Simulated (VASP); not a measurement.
# NbAl3N in VASP: notebook, part 2 of 2

VASP 6.6.1.

### 4 Single point, PBE

File INCAR:

```
  PREC = Accurate
  ENCUT = 520
  EDIFF = 1E-6
  ISMEAR = 0
  SIGMA = 0.1
  LREAL = F
  LASPH = T
  NELM = 120
  ALGO = Normal
  ISIF = 2
  LWAVE = F
  LCHARG = F
  LDIPOL = T
  IDIPOL = 3
  DIPOL = 0.5 0.5 0.306
  GGA = PE
  NBANDS = 38
  GGA_COMPAT = F
  NELMDL = -8
```

File KPOINTS:

```
regular mesh
0
Gamma
  6 6 1
```

File POSCAR:

```
NbAl3N
1.0
    5.1050443420      0.0000000000      0.0000000000
    2.1979512388      4.6076553783      0.0000000000
    0.0000000000      0.0000000000     22.1818332812
Al Nb N
6 2 2
Direct
    0.5000000000      0.0000000000      0.1803277461
    0.0000000000      0.5000000000      0.1803277461
    0.0000000000      0.0000000000      0.2417303516
    0.0000000000      0.5000000000      0.3077292631
    0.5000000000      0.0000000000      0.3077292631
    0.5000000000      0.5000000000      0.3688528886
    0.5000000000      0.5000000000      0.2417303516
    0.0000000000      0.0000000000      0.3613157758
    0.1422634236      0.2500000000      0.4337708772
    0.3577365764      0.2500000000      0.4337708772
```

Potentials or basis: VASP PAW PBE potentials, release 64 (Al, Nb_sv, N).

The run is started by

```bash
$ cat potpaw_PBE.64/Al/POTCAR potpaw_PBE.64/Nb_sv/POTCAR potpaw_PBE.64/N/POTCAR > POTCAR
$ mpirun -np 1 vasp_std > vasp.out
```

OUTCAR:

```text
PREC = Accurate
   ENCUT = 520
   EDIFF = 1E-6
   ISMEAR = 0
   LREAL = F
   LASPH = T
   NELM = 120
   ISIF = 2
   GGA = PE
   NELMDL = -8

 ion  position               nearest neighbor table
   1  0.500  0.000  0.180-   2 2.72   2 2.72   5 2.83   7 2.89   7 2.89   3 2.89   3 2.89
   2  0.000  0.500  0.180-   1 2.72   1 2.72   4 2.83   3 2.89   3 2.89   7 2.89   7 2.89
   3  0.000  0.000  0.242-   8 2.65   7 2.72   7 2.72   2 2.89   2 2.89   1 2.89   1 2.89   4 2.94
                             4 2.94   5 2.94   5 2.94
   4  0.000  0.500  0.308-   5 2.72   5 2.72   8 2.82   8 2.82   2 2.83   6 2.89   6 2.89   3 2.94
                             3 2.94   7 2.94   7 2.94
   5  0.500  0.000  0.308-   4 2.72   4 2.72   8 2.82   8 2.82   1 2.83   6 2.89   6 2.89   7 2.94
                             7 2.94   3 2.94   3 2.94
   6  0.500  0.500  0.369-  10 2.24   8 2.73   8 2.73   7 2.82   5 2.89   5 2.89   4 2.89   4 2.89

   7  0.500  0.500  0.242-   3 2.72   3 2.72   6 2.82   1 2.89   1 2.89   2 2.89   2 2.89   5 2.94
                             5 2.94   4 2.94   4 2.94
   8  0.000  0.000  0.361-   9 2.35   3 2.65   6 2.73   6 2.73   4 2.82   4 2.82   5 2.82   5 2.82
[... 1033 lines left out ...]

 vacuum level on the upper side and lower side of the slab       (xc-potential included)        -0.198         0.061

  FORCE on cell =-STRESS in cart. coord.  units (eV):
  Direction    XX          YY          ZZ          XY          YZ          ZX
  --------------------------------------------------------------------------------------
  -------------------------------------------------------------------------------------
  Total        3.5912328     -3.2512357     -0.2224935      0.4298978     -1.1271582     -0.3715331
  in kB       11.0275033     -9.9834833     -0.6832048      1.3200758     -3.4611347     -1.1408570
  external PRESSURE =       0.1202717 kB  Pullay stress =       0.0000000 kB

 VOLUME and BASIS-vectors are now :
 -----------------------------------------------------------------------------
  energy-cutoff  :      520.00
  volume of cell :      521.77
      direct lattice vectors                 reciprocal lattice vectors
     5.105044342  0.000000000  0.000000000     0.195884684 -0.093441230  0.000000000
     2.197951239  4.607655378  0.000000000     0.000000000  0.217030120  0.000000000
     0.000000000  0.000000000 22.181833281     0.000000000  0.000000000  0.045081937

 POSITION                                       TOTAL-FORCE (eV/Angst)
 -----------------------------------------------------------------------------------
      2.55252      0.00000      4.00000         0.009972     -0.029939      0.900031
      1.09898      2.30383      4.00000        -0.010741      0.014661      0.857636
      0.00000      0.00000      5.36202         0.059366      0.052751     -1.022057
      1.09898      2.30383      6.82600        -0.241308      0.078085     -0.335599
      2.55252      0.00000      6.82600         0.011773     -0.253767     -0.358337
      3.65150      2.30383      8.18183         0.076259      0.617521     -0.307164
      3.65150      2.30383      5.36202        -0.081420     -0.035225     -0.792955
      0.00000      0.00000      8.01465         0.622740      0.460783      0.231312
      1.27575      1.15191      9.62183        -7.528187     -1.289433     -0.447745
      2.37575      1.15191      9.62183         7.081547      0.384564      1.274878
 -----------------------------------------------------------------------------------
    total drift:                                0.000027      0.000018     -0.000630

  FREE ENERGIE OF THE ION-ELECTRON SYSTEM (eV)
  ---------------------------------------------------
  free  energy   TOTEN  =       -56.2911431707 eV

  energy  without entropy=      -56.2606525462  energy(sigma->0) =      -56.27589786

 vacuum level on the upper side and lower side of the slab         3.455         3.669
```

OSZICAR:

```text
N       E                     dE             d eps       ncg     rms          rms(c)
DAV:   1     0.379286652405E+03    0.37929E+03   -0.23043E+04  1824   0.110E+03
DAV:   2    -0.518577398430E+01   -0.38447E+03   -0.37143E+03  2004   0.303E+02
DAV:   3    -0.570526573895E+02   -0.51867E+02   -0.50971E+02  2552   0.104E+02
[... 22 lines left out ...]
DAV:  26    -0.562911305321E+02   -0.36366E-05   -0.39915E-07  1416   0.227E-03    0.371E-04
DAV:  27    -0.562911373690E+02   -0.68369E-05   -0.32672E-07  1372   0.198E-03    0.324E-04
DAV:  28    -0.562911408111E+02   -0.34420E-05   -0.15592E-07  1322   0.162E-03    0.199E-04
DAV:  29    -0.562911424984E+02   -0.16873E-05   -0.66538E-08  1192   0.127E-03    0.127E-04
DAV:  30    -0.562911431707E+02   -0.67229E-06   -0.35331E-08  1178   0.105E-03
   1 F= -.56291143E+02 E0= -.56275898E+02  d E =-.304906E-01
```

It took 22 min on 1 thread of Oxide Virtual Turin-like, shared host; peak memory 0.73 GiB.

Results:

| Property | Result |
| --- | --- |
| Free energy | -56.2911 eV |
| Largest force | 7.651 eV/Å |
| Band gap on the k mesh | zero (bands 27 and 28 overlap by 0.23 eV) |

Forces on the atoms (eV/Å):
```
Al   0.010 -0.030  0.900
Al  -0.011  0.015  0.858
Al   0.059  0.053 -1.022
Al  -0.241  0.078 -0.336
Al   0.012 -0.254 -0.358
Al   0.076  0.618 -0.307
Nb  -0.081 -0.035 -0.793
Nb   0.623  0.461  0.231
N   -7.528 -1.289 -0.448
N    7.082  0.385  1.275
```

Caveat: the standard files for N, O and F lose accuracy on very short bonds.

### 5 Overview

| cell | gap on the mesh (eV) | largest force (eV/Å) |
| --- | --- | --- |
| as given, atomic positions A | none | 26.44 |
| as given, atomic positions B | none | 13.18 |
| as given, atomic positions C | none | 7.65 |

Alike in all rows: task single point; level PBE; potentials or basis VASP PAW PBE potentials, release 64 (Al, Nb_sv, N); no spin polarisation; k mesh 6 × 6 × 1; cutoff (eV) 520; smearing gaussian 0.1 eV.

Caveats: the standard files for N, O and F lose accuracy on very short bonds.

Total energies depend on the potentials used, so only differences within one code and one set of settings carry meaning.
